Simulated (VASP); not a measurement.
# SrLi2SnS4 (I-42m) in VASP: a series of runs

Aim: see how the results for SrLi2SnS4 move with the level of theory and the settings. Levels: PBE, LDA, PBEsol, r2SCAN. Tasks: single point.

Everything below comes from runs of VASP 6.6.1. Logs are shortened: lines on timing, memory, paths and dates and some standing lists are left out, and cuts for length are marked.

## 1. The cell of the first run

It takes space group I-42m (No. 121, tetragonal). Conventional cell: a = 6.659 Å, b = 6.659 Å, c = 7.918 Å, α = 90.00°, β = 90.00°, γ = 90.00°. Li (site symmetry -4) has 4 S at 2.47 Å within 3.3 Å. Within 4.1 Å of Sr (site symmetry -42m) lie 8 S at 3.08 to 3.25 Å and 8 Li at 3.87 Å and 2 Sn at 3.96 Å. Within 3.1 Å of Sn (site symmetry -42m) lie 4 S at 2.37 Å. S (site symmetry m) has 1 Sn at 2.37 Å and 2 Li at 2.47 Å and 1 Sr at 3.08 Å within 3.1 Å.

## 2. Single point, PBE

INCAR

```
PREC = Accurate ; ENCUT = 520
EDIFF = 1E-7 ; ISMEAR = 0
SIGMA = 0.01 ; LREAL = False
LASPH = True ; NELM = 100
ALGO = Normal ; ISIF = 2
LWAVE = False ; LCHARG = True
GGA = PE ; LELF = True
LVHAR = True ; NBANDS = 37
LUSENCCL = False
```

KPOINTS

```
regular mesh
0
Gamma
  4 4 4
```

POSCAR

```
SrLi2SnS4
1.0
   -3.3295000000      3.3295000000      3.9590000000
    3.3295000000     -3.3295000000      3.9590000000
    3.3295000000      3.3295000000     -3.9590000000
Li Sr Sn S
2 1 1 4
Direct
    0.2500000000      0.7500000000      0.5000000000
    0.7500000000      0.2500000000      0.5000000000
    0.5000000000      0.5000000000      0.0000000000
    0.0000000000      0.0000000000      0.0000000000
    0.0352600000      0.0352600000      0.4132000000
    0.9647400000      0.3779400000      0.0000000000
    0.6220600000      0.6220600000      0.5868000000
    0.3779400000      0.9647400000      0.0000000000
```

Potentials or basis: VASP PAW PBE potentials, release 64 (Li_sv, Sr_sv, Sn_d, S).

On the command line:

```
$ cat potpaw_PBE.64/Li_sv/POTCAR potpaw_PBE.64/Sr_sv/POTCAR potpaw_PBE.64/Sn_d/POTCAR potpaw_PBE.64/S/POTCAR > POTCAR
$ mpirun -np 1 vasp_std > vasp.out
```

OUTCAR:

```text
PREC = Accurate
   ENCUT = 520
   EDIFF = 1E-7
   ISMEAR = 0
   LREAL = False
   LASPH = True
   NELM = 100
   ISIF = 2
   GGA = PE

 ion  position               nearest neighbor table
   1  0.250  0.750  0.500-   5 2.47   8 2.47   7 2.47   6 2.47
   2  0.750  0.250  0.500-   5 2.47   6 2.47   7 2.47   8 2.47
   3  0.500  0.500  0.000-   7 3.08   6 3.08   8 3.08   5 3.08   5 3.25   7 3.25   8 3.25   6 3.25
                             4 3.96   4 3.96
   4  0.000  0.000  0.000-   5 2.37   7 2.37   6 2.37   8 2.37   3 3.96   3 3.96
   5  0.035  0.035  0.413-   4 2.37   2 2.47   1 2.47   3 3.08   3 3.25
   6  0.965  0.378  0.000-   4 2.37   2 2.47   1 2.47   3 3.08   3 3.25
   7  0.622  0.622  0.587-   4 2.37   2 2.47   1 2.47   3 3.08   3 3.25
   8  0.378  0.965  0.000-   4 2.37   1 2.47   2 2.47   3 3.08   3 3.25

  LATTYP: Found a body centered tetragonal cell.
 ALAT       =     6.6590000000
 C/A-ratio  =     1.1890674275

  Lattice vectors:

 A1 = (  -3.3295000000,   3.3295000000,   3.9590000000)
 A2 = (   3.3295000000,  -3.3295000000,   3.9590000000)
 A3 = (   3.3295000000,   3.3295000000,  -3.9590000000)

Analysis of symmetry for initial positions (statically):
=====================================================================
 Subroutine PRICEL returns:
 Original cell was already a primitive cell.

 Routine SETGRP: Setting up the symmetry group for a
 body centered tetragonal supercell.

 Subroutine GETGRP returns: Found  8 space group operations
 (whereof  8 operations were pure point group operations)
 out of a pool of 16 trial point group operations.

The static configuration has the point symmetry D_2d.

Analysis of symmetry for dynamics (positions and initial velocities):
=====================================================================
 Subroutine PRICEL returns:
 Original cell was already a primitive cell.

 Routine SETGRP: Setting up the symmetry group for a
 body centered tetragonal supercell.

 Subroutine GETGRP returns: Found  8 space group operations
 (whereof  8 operations were pure point group operations)
 out of a pool of 16 trial point group operations.

The dynamic configuration has the point symmetry D_2d.

 Subroutine INISYM returns: Found  8 space group operations
 (whereof  8 operations are pure point group operations),
 and found     1 'primitive' translations

----------------------------------------------------------------------------------------

                                     Primitive cell

  volume of cell :     175.5511

  direct lattice vectors                    reciprocal lattice vectors
    -3.329500000  3.329500000  3.959000000     0.000000000  0.150172699  0.126294519
     3.329500000 -3.329500000  3.959000000     0.150172699  0.000000000  0.126294519
     3.329500000  3.329500000 -3.959000000     0.150172699  0.150172699  0.000000000

  length of vectors
     6.151814488  6.151814488  6.151814488     0.196219634  0.196219634  0.212376267

  position of ions in fractional coordinates (direct lattice)
     0.250000000  0.750000000  0.500000000
     0.750000000  0.250000000  0.500000000
     0.500000000  0.500000000  0.000000000
     0.000000000  0.000000000  0.000000000
     0.035260000  0.035260000  0.413200000
     0.964740000  0.377940000  0.000000000
     0.622060000  0.622060000  0.586800000
     0.377940000  0.964740000  0.000000000

  ion indices of the primitive-cell ions
   primitive index   ion index
                 1           1
                 2           2
                 3           3
                 4           4
                 5           5
                 6           6
                 7           7
                 8           8

----------------------------------------------------------------------------------------

 KPOINTS: regular mesh

Automatic generation of k-mesh.
 Grid dimensions read from file:
 generate k-points for:    4    4    4

 Generating k-lattice:

  Cartesian coordinates                     Fractional coordinates (reciprocal lattice)
     0.000000000  0.037543175  0.031573630     0.250000000 -0.000000000  0.000000000
     0.037543175  0.000000000  0.031573630    -0.000000000  0.250000000  0.000000000
     0.037543175  0.037543175  0.000000000     0.000000000  0.000000000  0.250000000

  Length of vectors
     0.049054909  0.049054909  0.053094067

  Shift w.r.t. Gamma in fractional coordinates (k-lattice)
     0.000000000  0.000000000  0.000000000

 Subroutine IBZKPT returns following result:
 ===========================================

 Found     13 irreducible k-points:

 Following reciprocal coordinates:
            Coordinates               Weight
  0.000000  0.000000  0.000000      1.000000
  0.250000  0.000000  0.000000      8.000000
  0.500000  0.000000  0.000000      4.000000
  0.250000  0.250000  0.000000      8.000000
  0.500000  0.250000  0.000000     16.000000
 -0.250000  0.250000  0.000000      4.000000
  0.500000  0.500000  0.000000      2.000000
  0.250000  0.250000  0.250000      2.000000
 -0.250000  0.250000  0.250000      4.000000
  0.500000  0.500000  0.250000      4.000000
 -0.250000  0.500000  0.250000      8.000000
 -0.250000 -0.250000  0.250000      2.000000
  0.500000  0.500000  0.500000      1.000000
   k-points           NKPTS =     13   k-points in BZ     NKDIM =     13   number of bands    NBANDS=     37
   number of dos      NEDOS =    301   number of ions     NIONS =      8
   total plane-waves  NPLWV = 110592
   dimension x,y,z NGX =    48 NGY =   48 NGZ =   48
   dimension x,y,z NGXF=    96 NGYF=   96 NGZF=   96
   ions per type =               2   1   1   4
   NGX,Y,Z   is equivalent  to a cutoff of  12.97, 12.97, 12.97 a.u.
   NGXF,Y,Z  is equivalent  to a cutoff of  25.94, 25.94, 25.94 a.u.
 SYSTEM =  unknown system
   PREC   = accura    normal or accurate (medium, high low for compatibility)
   ISTART =      0    job   : 0-new  1-cont  2-samecut
   ICHARG =      2    charge: 1-file 2-atom 10-const
   ISPIN  =      1    spin polarized calculation?
   LNONCOLLINEAR =      F non collinear calculations
   LSORBIT =      F    spin-orbit coupling
   LASPH  =      T    aspherical Exc in radial PAW
   ENCUT  =  520.0 eV  38.22 Ry    6.18 a.u.  11.44 11.44 11.44*2*pi/ulx,y,z
   NELM   =    100;   NELMIN=  2; NELMDL= -5     # of ELM steps
   EDIFF  = 0.1E-06   stopping-criterion for ELM
   LREAL  =      F    real-space projection
   EDIFFG = 0.1E-05   stopping-criterion for IOM
   NSW    =      0    number of steps for IOM
   IBRION =     -1    ionic relax: 0-MD 1-quasi-New 2-CG
   NFREE  =      0    steps in history (QN), initial steepest desc. (CG)
   ISIF   =      2    stress and relaxation
   ISYM   =      2    0-nonsym 1-usesym 2-fastsym
   POTIM  = 0.5000    time-step for ionic-motion
   TEBEG  =    0.0;   TEEND  =   0.0 temperature during run
   PSTRESS=    0.0 pullay stress
   NELECT =      54.0000    total number of electrons
   NUPDOWN=      -1.0000    fix difference up-down
   EMIN   =  10.00;   EMAX   =-10.00  energy-range for DOS
   EFERMI =   0.00;   METHOD = LEGACY
   ISMEAR =     0;   SIGMA  =   0.01  broadening in eV -4-tet -1-fermi 0-gaus
   EFERMI_NEDOS =   21; number of points for ismear=-14 and -15
   IALGO  =     38    algorithm
   IMIX   =      4    mixing-type and parameters
     AMIX     =   0.40;   BMIX     =  1.00
     AMIX_MAG =   1.60;   BMIX_MAG =  1.00
  volume/ion in A,a.u.               =      21.94       148.08
  Fermi-wavevector in a.u.,A,eV,Ry     =   1.105108  2.088352 16.616315  1.221265
  Thomas-Fermi vector in A             =   2.241591
   LORBIT       =      0    0 simple, 1 ext, 2 COOP (PROOUT), +10 PAW based schemes
   GGA     = PE    functional components
   LHFCALC =     F    Hartree Fock is set to
   AEXX    =    0.0000 exact exchange contribution
   IVDW    =     0    specifies the selected vdW correction
   LEPSILON=     F    determine dielectric tensor
   LRPA    =     F    only Hartree local field effects (RPA)
 non-spin polarized calculation
 Gauss-broadening in eV      SIGMA  =   0.01
  energy-cutoff  :      520.00
  volume of cell :      175.55
 maximum number of plane-waves:      4752
 NGX is ok and might be reduce to    48
   NGX = 23   NGY = 23   NGZ = 23

 number of electron      54.0000022 magnetization

 Free energy of the ion-electron system (eV)
  ---------------------------------------------------
  ext. energy  EPLUGINS =         0.00000000
  ---------------------------------------------------
  free energy    TOTEN  =       -35.62023198 eV

  energy without entropy =      -35.62023198  energy(sigma->0) =      -35.62023198

 E-fermi :   3.0118     XC(G=0):  -8.9056

 val. band max:        2.8855885897   @ k =   0.5000   0.5000   0.5000
 cond. band min:       5.5660027285   @ k =   0.5000   0.5000   0.5000
 fundamental gap:      2.6804141389
 Fermi energy:         3.0117520081

 k-point     1 :       0.0000    0.0000    0.0000
  band No.  band energies     occupation
      1     -41.6891      2.00000
      2     -41.6888      2.00000
      3     -31.2237      2.00000
      4     -18.0310      2.00000
      5     -18.0310      2.00000
      6     -18.0189      2.00000
[... 29 lines left out ...]
     36       9.6170      0.00000
     37       9.6171      0.00000

 k-point     2 :       0.2500    0.0000    0.0000
  band No.  band energies     occupation
      1     -41.6891      2.00000
      2     -41.6888      2.00000
      3     -31.2237      2.00000
      4     -18.0306      2.00000
      5     -18.0306      2.00000
      6     -18.0187      2.00000
[... 29 lines left out ...]
     36       9.4640      0.00000
     37       9.7681      0.00000
[... 398 lines left out ...]
     36       9.2756      0.00000
     37       9.6544      0.00000

 k-point    13 :       0.5000    0.5000    0.5000
  band No.  band energies     occupation
      1     -41.6890      2.00000
      2     -41.6888      2.00000
      3     -31.2235      2.00000
      4     -18.0294      2.00000
      5     -18.0294      2.00000
      6     -18.0180      2.00000
[... 29 lines left out ...]
     36       9.5331      0.00000
     37      10.0530      0.00000

------------------------ aborting loop because EDIFF is reached ----------------------------------------

  FORCE on cell =-STRESS in cart. coord.  units (eV):
  Direction    XX          YY          ZZ          XY          YZ          ZX
  --------------------------------------------------------------------------------------
  -------------------------------------------------------------------------------------
  Total        2.4008690      2.4008690      2.6814865      0.0000000      0.0000000      0.0000000
  in kB       21.9116723     21.9116723     24.4727435      0.0000000      0.0000000      0.0000000
  external PRESSURE =      22.7653627 kB  Pullay stress =       0.0000000 kB

 VOLUME and BASIS-vectors are now :
 -----------------------------------------------------------------------------
  energy-cutoff  :      520.00
  volume of cell :      175.55
      direct lattice vectors                 reciprocal lattice vectors
    -3.329500000  3.329500000  3.959000000     0.000000000  0.150172699  0.126294519
     3.329500000 -3.329500000  3.959000000     0.150172699  0.000000000  0.126294519
     3.329500000  3.329500000 -3.959000000     0.150172699  0.150172699  0.000000000

 POSITION                                       TOTAL-FORCE (eV/Angst)
 -----------------------------------------------------------------------------------
      3.32950     -0.00000      1.97950         0.000000      0.000000     -0.000000
     -0.00000      3.32950      1.97950        -0.000000      0.000000     -0.000000
      0.00000      0.00000      3.95900         0.000000      0.000000     -0.000000
      0.00000      0.00000      0.00000        -0.000000      0.000000     -0.000000
      1.37575      1.37575     -1.35667         0.263643      0.263643     -0.275680
     -1.95375      1.95375      5.31567         0.263643     -0.263643      0.275680
      1.95375      1.95375      2.60233        -0.263643     -0.263643     -0.275680
      1.95375     -1.95375      5.31567        -0.263643      0.263643      0.275680
 -----------------------------------------------------------------------------------
    total drift:                               -0.000002     -0.000002     -0.000002

  FREE ENERGIE OF THE ION-ELECTRON SYSTEM (eV)
  ---------------------------------------------------
  free  energy   TOTEN  =       -35.6202319800 eV

  energy  without entropy=      -35.6202319800  energy(sigma->0) =      -35.62023198
```

Wall time 62 s (1 × NVIDIA H100 80GB with 1 thread of AMD EPYC 7R13 (Zen 3), shared host); peak memory 1.4 GiB.

Results:

* Free energy: -35.6202 eV
* Largest force: 0.464 eV/Å
* Band gap on the k mesh: 2.68 eV

Forces in eV/Å, atoms in the order of the input:
```
Li   0.000  0.000  0.000
Li   0.000  0.000  0.000
Sr   0.000  0.000  0.000
Sn   0.000  0.000  0.000
S    0.264  0.264 -0.276
S    0.264 -0.264  0.276
S   -0.264 -0.264 -0.276
S   -0.264  0.264  0.276
```

Levels at points of the mesh, in eV from the valence-band top:
```
           k point  band 25  band 26  band 27  band 28  band 29  band 30
(0.00, 0.00, 0.00)    -0.46    -0.37    -0.37     2.72     3.93     4.69
(0.50, 0.00, 0.00)    -0.89    -0.66    -0.48     3.06     3.82     4.85
(0.50, 0.50, 0.00)    -1.08    -1.04    -0.51     3.18     4.35     4.66
(0.50, 0.50, 0.50)    -0.48    -0.48     0.00     2.68     4.18     4.18
```

Caveat: the cutoff is under 1.25 times the usual one of these potentials, so pressure, stress and relaxed cells hold a basis-set (Pulay) error; spin-orbit coupling is left out, which moves the levels of the heavy elements.

[end of part 1 of 3]
